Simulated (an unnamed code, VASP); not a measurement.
**Cross-check of LiF (Griceite) between VASP and the unnamed code**

Wanted: the spread between two codes on one cell, functional and k mesh. The cell comes out of the VASP series on this material, whose earlier steps may have relaxed, scaled or displaced it; both programs get it as it stands.

Calculated with the unnamed code; plane waves, with VASP 6.6.1 beside it; relaxation of cell and atoms at LDA and band structure at HSE06.

## 1. The structure

It takes space group Fm-3m (No. 225, cubic). Conventional cell: a = 3.897 Å, b = 3.897 Å, c = 3.897 Å, α = 90.00°, β = 90.00°, γ = 90.00°. F has 6 Li at 1.95 Å nearest. Nearest to Li lie 6 F at 1.95 Å. Farther neighbours and most contacts between anions are not listed.

Structure file:

```
F Li
1.0
     0.00000    1.94846    1.94846
     1.94846    0.00000    1.94846
     1.94846    1.94846    0.00000
F Li
1 1
Direct
  0.50000 0.50000 0.50000
  0.00000 0.00000 0.00000
```

## 2. VASP: relaxation of cell and atoms, LDA

The relaxed volume is the usual yardstick between codes: its relative difference is about their pressure difference at one cell divided by the bulk modulus.

Lines of VASP's logs that name or quote its potential files are left out.

INCAR reads:

```
SYSTEM = LiF
PREC = Accurate
ENCUT = 650
EDIFF = 1E-06
NELM = 100
ISMEAR = 0
SIGMA = 0.03
LREAL = .FALSE.
ALGO = Normal
GGA = CA
NBANDS = 11
LORBIT = 11
LWAVE = .FALSE.
LCHARG = .FALSE.
KPAR = 4
IBRION = 2
NSW = 50
ISIF = 3
EDIFFG = -0.006
```

POSCAR reads:

```
LiF
1.0
    0.0000000000      1.9484551656      1.9484551656
    1.9484551656      0.0000000000      1.9484551656
    1.9484551656      1.9484551656      0.0000000000
F Li
1 1
Direct
    0.5000000000      0.5000000000      0.5000000000
    0.0000000000      0.0000000000      0.0000000000
```

KPOINTS reads:

```
Automatic mesh
0
Gamma
10 10 10
0 0 0
```

PAW data sets: F and Li_sv (LDA family, release 64).

The run is started by

```sh
mpirun -np 4 vasp_std
```

Numbers of over 12 decimals in the logs are rounded to 6 here.

Output:

```text
[banner, memory and clock lines left out]
running    4 mpi-ranks, on    1 nodes
 distrk:  each k-point on    1 cores,    4 groups
 distr:  one band on    1 cores,    1 groups

 POSCAR found type information on POSCAR F Li
 POSCAR found :  2 types and       2 ions
 LDA part: xc-table for (Slater(with rela. corr.)+CA(PZ))
 , standard interpolation
 POSCAR, INCAR and KPOINTS ok, starting setup
 FFT: planning ... GRIDC
 FFT: planning ... GRID_SOFT
 FFT: planning ... GRID
 WAVECAR not read
 entering main loop
       N       E                     dE             d eps       ncg     rms          rms(c)
DAV:   1     0.334091132958E+02    0.33409E+02   -0.65953E+03  1090   0.112E+03
DAV:   2    -0.980705381633E+01   -0.43216E+02   -0.42408E+02  1202   0.209E+02
DAV:   3    -0.109788108039E+02   -0.11718E+01   -0.11668E+01  1267   0.307E+01
DAV:   4    -0.109940119539E+02   -0.15201E-01   -0.15199E-01  1223   0.373E+00
DAV:   5    -0.109941860492E+02   -0.17410E-03   -0.17409E-03  1330   0.300E-01    0.423E+00
DAV:   6    -0.105195242340E+02    0.47466E+00   -0.22079E+00  1187   0.100E+01    0.130E+00
DAV:   7    -0.105090682104E+02    0.10456E-01   -0.17362E-02  1381   0.122E+00    0.785E-01
DAV:   8    -0.105039473218E+02    0.51209E-02   -0.87487E-03  1507   0.109E+00    0.971E-02
DAV:   9    -0.105039164829E+02    0.30839E-04   -0.72683E-04  1189   0.269E-01    0.373E-02
DAV:  10    -0.105039293289E+02   -0.12846E-04   -0.29943E-05  1237   0.453E-02    0.668E-03
DAV:  11    -0.105039289074E+02    0.42155E-06   -0.13014E-06  1039   0.137E-02
   1 F= -.10503929E+02 E0= -.10503929E+02  d E =-.105039E+02
 curvature:   0.00 expect dE= 0.000E+00 dE for cont linesearch  0.000E+00
 trial: gam= 0.00000 g(F)=  0.301E-59 g(S)=  0.917E-07 ort = 0.000E+00 (trialstep = 0.100E+01)
 search vector abs. value=  0.918E-07
 reached required accuracy - stopping structural energy minimisation
```

Parts of OUTCAR (step 2):

```text
ion  position               nearest neighbor table
   1  0.500  0.500  0.500-   2 1.95   2 1.95   2 1.95   2 1.95   2 1.95   2 1.95
   2  0.000  0.000  0.000-   1 1.95   1 1.95   1 1.95   1 1.95   1 1.95   1 1.95

  LATTYP: Found a face centered cubic cell.
 ALAT       =     3.8969103312

 Subroutine GETGRP returns: Found 48 space group operations
 (whereof 48 operations were pure point group operations)

The static configuration has the point symmetry O_h .

 Found     47 irreducible k-points:

   k-points           NKPTS =     47   k-points in BZ     NKDIM =     47   number of bands    NBANDS=     11

   dimension x,y,z NGX =    24 NGY =   24 NGZ =   24
   dimension x,y,z NGXF=    48 NGYF=   48 NGZF=   48

   ENCUT  =  650.0 eV  47.77 Ry    6.91 a.u.   5.73  5.73  5.73*2*pi/ulx,y,z

   NELECT =      10.0000    total number of electrons

 k-points in reciprocal lattice and weights: Automatic mesh
   0.00000000  0.00000000  0.00000000       0.001
   0.10000000  0.00000000  0.00000000       0.008
   0.20000000  0.00000000  0.00000000       0.008
   0.30000000  0.00000000  0.00000000       0.008
   0.40000000  0.00000000  0.00000000       0.008
   0.50000000  0.00000000  0.00000000       0.004
   0.10000000  0.10000000  0.00000000       0.006
   0.20000000  0.10000000  0.00000000       0.024
   0.30000000  0.10000000  0.00000000       0.024
[...]
-0.30000000  0.40000000  0.20000000       0.024
  -0.30000000  0.50000000  0.20000000       0.012

 average (electrostatic) potential at core
       1 -76.0991       2 -62.8947

 E-fermi :  -0.3274

 k-point     1 :       0.0000    0.0000    0.0000
  band No.  band energies     occupation
      1     -40.2215      2.00000
      2     -20.5068      2.00000
      3      -0.6510      2.00000
      4      -0.6510      2.00000
      5      -0.6510      2.00000
      6       9.1317      0.00000
      7      24.1059      0.00000
      8      24.1059      0.00000
      9      24.1063      0.00000
     10      24.2411      0.00000
    ...

 k-point     2 :       0.1000    0.0000    0.0000
  band No.  band energies     occupation
      1     -40.2115      2.00000
      2     -20.4613      2.00000
      3      -0.9769      2.00000
      4      -0.6782      2.00000
      5      -0.6782      2.00000
      6       9.4089      0.00000
      7      21.1207      0.00000
      8      22.6814      0.00000
      9      22.6814      0.00000
     10      25.4068      0.00000
    ...

 k-point     3 :       0.2000    0.0000    0.0000
  band No.  band energies     occupation
      1     -40.1853      2.00000
      2     -20.3381      2.00000
      3      -1.7627      2.00000
      4      -0.7479      2.00000
      5      -0.7479      2.00000
      6       9.9835      0.00000
      7      18.5953      0.00000
      8      21.0648      0.00000
      9      21.0648      0.00000
     10      26.6445      0.00000
    ...

  Total       -0.0011255     -0.0011255     -0.0011255      0.0000000     -0.0000000     -0.0000000
  in kB       -0.1218849     -0.1218849     -0.1218849      0.0000000     -0.0000000     -0.0000000
  external PRESSURE =      -0.1218849 kB  Pullay stress =       0.0000000 kB

  energy-cutoff  :      650.00
  volume of cell :       14.79
      direct lattice vectors                 reciprocal lattice vectors
     0.000000000  1.948455166  1.948455166    -0.256613552  0.256613552  0.256613552
     1.948455166  0.000000000  1.948455166     0.256613552 -0.256613552  0.256613552
     1.948455166  1.948455166  0.000000000     0.256613552  0.256613552 -0.256613552

 POSITION                                       TOTAL-FORCE (eV/Angst)
 -----------------------------------------------------------------------------------
      1.94846      1.94846      1.94846         0.000000      0.000000     -0.000000
      0.00000      0.00000      0.00000        -0.000000     -0.000000      0.000000
 -----------------------------------------------------------------------------------
    total drift:                               -0.000000     -0.000000      0.000000

  FREE ENERGIE OF THE ION-ELECTRON SYSTEM (eV)
  ---------------------------------------------------
  free  energy   TOTEN  =       -10.5039289074 eV

  energy  without entropy=      -10.5039289074  energy(sigma->0) =      -10.50392891

 reached required accuracy - stopping structural energy minimisation

 total charge
# of ion       s       p       d       tot
------------------------------------------
    1        1.716   4.408   0.000   6.123
    2        2.023   0.082   0.000   2.105
--------------------------------------------------
tot          3.739   4.490   0.000   8.228

[... 3 further parts left out ...]
```

CONTCAR:

```
LiF
   1.00000000000000
     0.0000000000000000    1.9484551656000000    1.9484551656000000
     1.9484551656000000    0.0000000000000000    1.9484551656000000
     1.9484551656000000    1.9484551656000000    0.0000000000000000
  F               Li
     1     1
Direct
     0.5000000000000000    0.5000000000000000    0.5000000000000000
     0.0000000000000000    0.0000000000000000    0.0000000000000000
```

## 3. The unnamed code: relaxation of cell and atoms, LDA

The unnamed code runs on its default PAW (the set named soft_2) files.

The same cell, functional (in two slightly different forms), mesh and smearing now go to the unnamed code, which takes its cutoff from its data sets.

input.yaml reads:

```yaml
crystal:
  lattice:
    - [0.0, 1.9484551656, 1.9484551656]
    - [1.9484551656, 0.0, 1.9484551656]
    - [1.9484551656, 1.9484551656, 0.0]
  atoms:
    - { symbol: F, position: [0.5, 0.5, 0.5] }
    - { symbol: Li, position: [0.0, 0.0, 0.0] }
hamiltonian:
  xc: lda
  pseudopotentials: { kind: paw }
kpoints:
  mp_grid: { grid: [10, 10, 10] }
scf:
  occupations: { method: gaussian, width: 0.03 }
relax:
  f_tol: 0.01
  max_steps: 60
  cell: { stress_tol: 0.05 }
output:
  forces: true
  stress: true
```

The run is started by

```sh
dft run input.yaml --threads 4 --pin off --max-ram 9216MiB --backend cpu --events-out ev --progress --plain --runs-dir out
```

Output:

```text
Engine: dft, aarch64-unknown-linux-gnu
Pseudopotentials: kind: paw
Pseudopotential: F, paw, valence charge 7, recommended cutoff 420 eV (normal), F.paw
Pseudopotential: Li, paw, valence charge 3, recommended cutoff 420 eV (normal), Li.paw
Functional definition: SPW92
  exchange = slater_x
  correlation = pw_c
Crystal: 2 atoms, lattice volume = 14.795 Å³
Basis set: ecut = 420 eV, 283 PW (Γ)
Bands: 9, of which v1, the nominal top of the filled ones, is band 5 counted from 1 (4 counted from 0)
Symmetry: 48 space group operations
Space group: Fm-3m (ITA 225), of the structure as read, at distance tolerance 2.5e-5 Å
k-points: 47 of 1000
Non-local potential: F, projectors of the file, l = 0: 2, l = 1: 2, l = 2: 1
Non-local potential: Li, projectors of the file, l = 0: 3, l = 1: 2, l = 2: 1
PAW form: soft (Blöchl's): semilocal exchange-correlation on the pseudo side does not see the compensation charge
PAW frozen core: F, regenerated for the run's functional, and the local potential with it (the file was generated under x = pbe(κ = 0.804, μ = 0.219515), c = pbe(β = 0.066725))
PAW one-centre angular grid: F, 110 points (default); XC on 64 Gauss nodes
PAW one-centre angular grid: Li, 110 points (default); XC on 64 Gauss nodes
Initial density: superposition of atomic densities (neutral atoms: chi_scale 0, normalization atom), corrected by the library's trained network
Initial wavefunctions: pseudopotential atomic-orbital guess
Functional: x = slater, c = lda
SCF iter   1: F=—  HF=-998.718062 eV  |F-HF|=—  |Δ(HF+E_count)|=         —  Δρ=2.26e-2  dr2=5.02e-2  ethr=1.77e-3  ⟨swp⟩=4.9  Hψ=2603  notcnv=0
preconditioner: auto → none  [insulator: Δε(μ)=9.567 eV  Ē_g=23.100 eV  σ=0.030 eV  W_gap=1.00  n_scr=0 (ndim 8)  ℏωp=27.3 eV  f_vac=0.000  D(μ)=0.00/eV (n_scr^D=0)  ε∞_Penn≈2.4]
SCF iter   2: F=—  HF=-998.699401 eV  |F-HF|=—  |Δ(HF+E_count)|=   1.87e-2  Δρ=9.65e-3  dr2=5.16e-3  ethr=5.02e-4  ⟨swp⟩=3.0  Hψ=1177  notcnv=0
SCF iter   3: F=—  HF=-998.696913 eV  |F-HF|=—  |Δ(HF+E_count)|=   2.49e-3  Δρ=2.13e-3  dr2=3.40e-4  ethr=5.16e-5  ⟨swp⟩=2.5  Hψ=775  notcnv=0
SCF iter   4: F=—  HF=-998.696565 eV  |F-HF|=—  |Δ(HF+E_count)|=   3.48e-4  Δρ=4.03e-4  dr2=9.03e-6  ethr=3.40e-6  ⟨swp⟩=2.0  Hψ=735  notcnv=0
SCF iter   5: F=—  HF=-998.696555 eV  |F-HF|=—  |Δ(HF+E_count)|=   1.07e-5  Δρ=4.75e-5  dr2=2.48e-7  ethr=9.03e-8  ⟨swp⟩=2.0  Hψ=470  notcnv=0
SCF iter   6: F=-998.696555 eV  HF=-998.696555 eV  |F-HF|=2.57e-10  |Δ(HF+E_count)|=   1.26e-7  Δρ=2.00e-6  dr2=3.33e-10  ethr=1.00e-9  ⟨swp⟩=3.7  Hψ=1155  notcnv=0
SCF 1 converged in 6 iterations: F = -998.696555 eV  dr2 = 3.33e-10
  greatest PAW one-centre occupation: 1.000 electrons in one spin orbital (limit 2), on the Li atom at site 1 (counted from 0), in its partial waves of l = 0
relax step   1: F+E_penalty+E_count = -998.69655457 eV  Δ(F+E_penalty+E_count) = +0.000e0 eV  max|allowed force component| = 7.705e-29 eV/Å  Δτ_max = 0.0000 Å  P = +0.813 GPa  Ω = 14.795 Å³  (6 SCF iters, dr2 threshold 1.00e-7 eV, accepted)
[...]
relax step   2: F+E_penalty+E_count = -998.69644906 eV  Δ(F+E_penalty+E_count) = +1.055e-4 eV  max|allowed force component| = 7.560e-30 eV/Å  Δτ_max = 0.0000 Å  P = +0.549 GPa  Ω = 14.833 Å³  energy of the carried Pulay correction = -2.677e-4 eV  (3 SCF iters, dr2 threshold 2.00e-7 eV, accepted)
[...]
relax step   3: F+E_penalty+E_count = -998.69602535 eV  Δ(F+E_penalty+E_count) = +4.237e-4 eV  max|allowed force component| = 4.266e-29 eV/Å  Δτ_max = 0.0000 Å  P = -0.001 GPa  Ω = 14.913 Å³  energy of the carried Pulay correction = -8.278e-4 eV  (4 SCF iters, dr2 threshold 2.00e-7 eV, accepted)
[...]
relax step   4: F+E_penalty+E_count = -998.69695235 eV  Δ(F+E_penalty+E_count) = -9.270e-4 eV  max|allowed force component| = 5.121e-29 eV/Å  Δτ_max = 0.0000 Å  P = +0.102 GPa  Ω = 14.913 Å³  stress off target by 1.02e-1 GPa  SCF on the basis re-selected at this cell (its energy is not comparable with the rows above)  (5 SCF iters)
[...]
relax step   5: F+E_penalty+E_count = -998.69685372 eV  Δ(F+E_penalty+E_count) = +9.863e-5 eV  max|allowed force component| = 9.458e-30 eV/Å  Δτ_max = 0.0000 Å  P = +0.009 GPa  Ω = 14.928 Å³  energy of the carried Pulay correction = -1.038e-4 eV  (3 SCF iters, dr2 threshold 2.62e-8 eV, accepted)
[...]
relax step   6: F+E_penalty+E_count = -998.69693768 eV  Δ(F+E_penalty+E_count) = -8.396e-5 eV  max|allowed force component| = 1.004e-29 eV/Å  Δτ_max = 0.0000 Å  P = +0.015 GPa  Ω = 14.928 Å³  stress off target by 1.46e-2 GPa  SCF on the basis re-selected at this cell (its energy is not comparable with the rows above)  (4 SCF iters)
basis re-selected at this cell: Δ(F+E_penalty+E_count) = -8.396e-5 eV, ΔP = +0.006 GPa vs the last step (what re-selecting the basis moved, of the pressure what is left beyond the Pulay correction that the steps carried, after the strain that the cell walked since its last selection, with what the two solves' SCF thresholds leave and, on support functions, any second-order correction that the steps lacked; it is no m [...]
SCF converged after 4 iterations
Free energy (F): -998.696938 eV
Harris-Foulkes:  -998.696938 eV  (|F-HF|=7.28e-12)
Internal energy: -998.696938 eV  (E = F + TS)
E sigma→0 (E₀):  -998.696938 eV
Fermi energy:    6.202539 eV
--- Per-component energies (eV) ---
  E_band       = -112.069060
  E_kinetic    = 229.823597
  E_local      = -612.933082  (includes V_loc(G=0)·N_el)
  E_nonlocal   = 43.072897
  E_hartree    = 211.757400
  E_xc         = -89.969638
  E_vxc        = -116.594091  (∫ρ·V_xc dr)
  E_paw        = -206.414123  (= ΣΔE_a)
  E_vpaw       = -78.955325  (= ΣTr[D̂ρ^β])
  E_aug_tail   = 0.002072  (compensation charges beyond the density's cutoff)
  E_ewald      = -574.149312
  E_core_change = 0.113252  (= ΣΔE_core)
  E_smearing   = -0.000000  (= −TS)
  E_closure    = 0.000000  (closes the sum)
  Σ components = -998.696938   (vs F -998.696938, Δ=0.00e0)
--- Forces (eV/Å), atoms counted from 1 ---
  atom   1  F      0.00000000    -0.00000000    -0.00000000
  atom   2  Li    -0.00000000     0.00000000     0.00000000
  max |Σ_I F_I| component: 1.99e-29 eV/Å
--- Stress (GPa, compression-positive) ---
        0.014611      -0.000000      -0.000000
       -0.000000       0.014611       0.000000
       -0.000000      -0.000000       0.014611
  P = ⅓ Tr σ = 0.0146 GPa (0.146 kbar)
--- Relaxed structure (4 steps of the walk, 4 accepted, 2 SCFs on fresh bases) ---
  F+E_penalty+E_count = -998.69693768 eV   max|allowed force component| = 1.004e-29 eV/Å   (the final SCF, on the basis selected at the relaxed cell)
  cell:  # Å, volume = 14.9280 Å³
    - [0, 1.954299, 1.954299]
    - [1.954299, 0, 1.954299]
    - [1.954299, 1.954299, 0]
  atoms:
    - { symbol: F, position: [0.5, 0.5, 0.5] }
    - { symbol: Li, position: [0, 0, 0] }
```

Run time: 0.87 s. Hardware: 4 threads of Arm Neoverse V2, shared host; peak memory 0.26 GiB; 2.4 s of CPU time.

## 4. Differences

Known differences besides the PAW data sets themselves: the two LDA forms differ slightly; both relaxations stop at a tolerance, which leaves soft axes loose, and VASP keeps its plane-wave basis; the cutoff is 420 eV in the unnamed code and 650 eV in VASP; the unnamed code makes its cores anew for this functional, VASP keeps those of its LDA data sets; the unnamed code adds a Pulay correction to the stress that steers its cell, VASP none. Total energies have different zeros and are not compared.

Both answers:

```csv
quantity,unnamed code,VASP,difference
volume (Å³),14.93,14.79,+0.90 %
"edge a after relaxation, in the typed setting (Å)",2.764,2.756,+0.30 %
```

The walks stopped with 0.01 GPa left in the unnamed code and -0.01 GPa in VASP; each walk ends within a tolerance, so the volume difference is uncertain by about these residues over the bulk modulus, most in soft cells.

## 5. The unnamed code: band structure, HSE06

The same path points are solved in both programs, so levels can be compared one by one. The cell compared in this pair holds 16.34 Å³, against 14.79 Å³ for the pair before.

input.yaml reads:

```yaml
crystal:
  lattice:
    - [0.0, 2.014, 2.014]
    - [2.014, 0.0, 2.014]
    - [2.014, 2.014, 0.0]
  atoms:
    - { symbol: F, position: [0.5, 0.5, 0.5] }
    - { symbol: Li, position: [0.0, 0.0, 0.0] }
hamiltonian:
  xc: { exchange: pbe, correlation: pbe, exx: { coeff: 0.25, omega: 0.2 } }
  pseudopotentials: { kind: paw }
kpoints:
  mp_grid: { grid: [6, 6, 6] }
  band_path:
    path:
      - [0.0, 0.0, 0.0]
      - [0.5, 0.0, 0.5]
      - [0.5, 0.22222, 0.72222]
      - [0.40278, 0.34722, 0.75]
      - [0.125, 0.125, 0.25]
      - [0.04167, 0.04167, 0.08333]
      - [0.27778, 0.27778, 0.27778]
      - [0.55556, 0.38889, 0.55556]
      - [0.58333, 0.25, 0.66667]
      - [0.5, 0.30556, 0.69444]
      - [0.48611, 0.48611, 0.52778]
      - [0.625, 0.25, 0.625]
      - [0.5, 0.0, 0.5]
    npoints: 1
scf:
  occupations: { method: gaussian, width: 0.03 }
  n_extra_bands: 7
output:
  forces: true
  stress: true
  eigenvalues: true
```

Output:

```text
[...]
--- Band table (eV; the first three rows and the last of 16) ---
  k-point 0: bands = [... 1 lower, -22.3058, -0.7370, -0.7370, -0.7370, 10.6864, 25.9921, 25.9921, 25.9921, ... 3 higher]
  k-point 1: bands = [... 1 lower, -22.1993, -1.4880, -0.8011, -0.8011, 11.4292, 21.3440, 23.6119, 23.6119, ... 3 higher]
  k-point 2: bands = [... 1 lower, -21.9751, -2.7971, -0.9238, -0.9238, 12.3433, 18.9306, 21.5050, 21.5050, ... 3 higher]
  k-point 15: bands = [... 1 lower, -21.6061, -3.3893, -2.3619, -1.6372, 16.7375, 17.1847, 19.2863, 21.4129, ... 3 higher]
[key lines of the parts left out:]
Free energy (F): -1016.119775 eV
Fermi energy:    4.974754 eV
P = ⅓ Tr σ = -0.9174 GPa (-9.174 kbar)
```

Run time: 7 s. Hardware: 4 threads; peak memory 0.51 GiB.

[end of part 1 of 2]

[Lines on the potential files, build, host, timing and source positions are cut from VASP's logs without a mark.]

[Logs are printed without paths, hosts, clocks, repeated set-up lines and the standing remarks that a program may print on its own settings, such as how far it seeks lower states.]

[Hosts, paths, dates, database ids (printed as entryN), source tags and the programs' standing remarks are cut or masked in the printed files.]
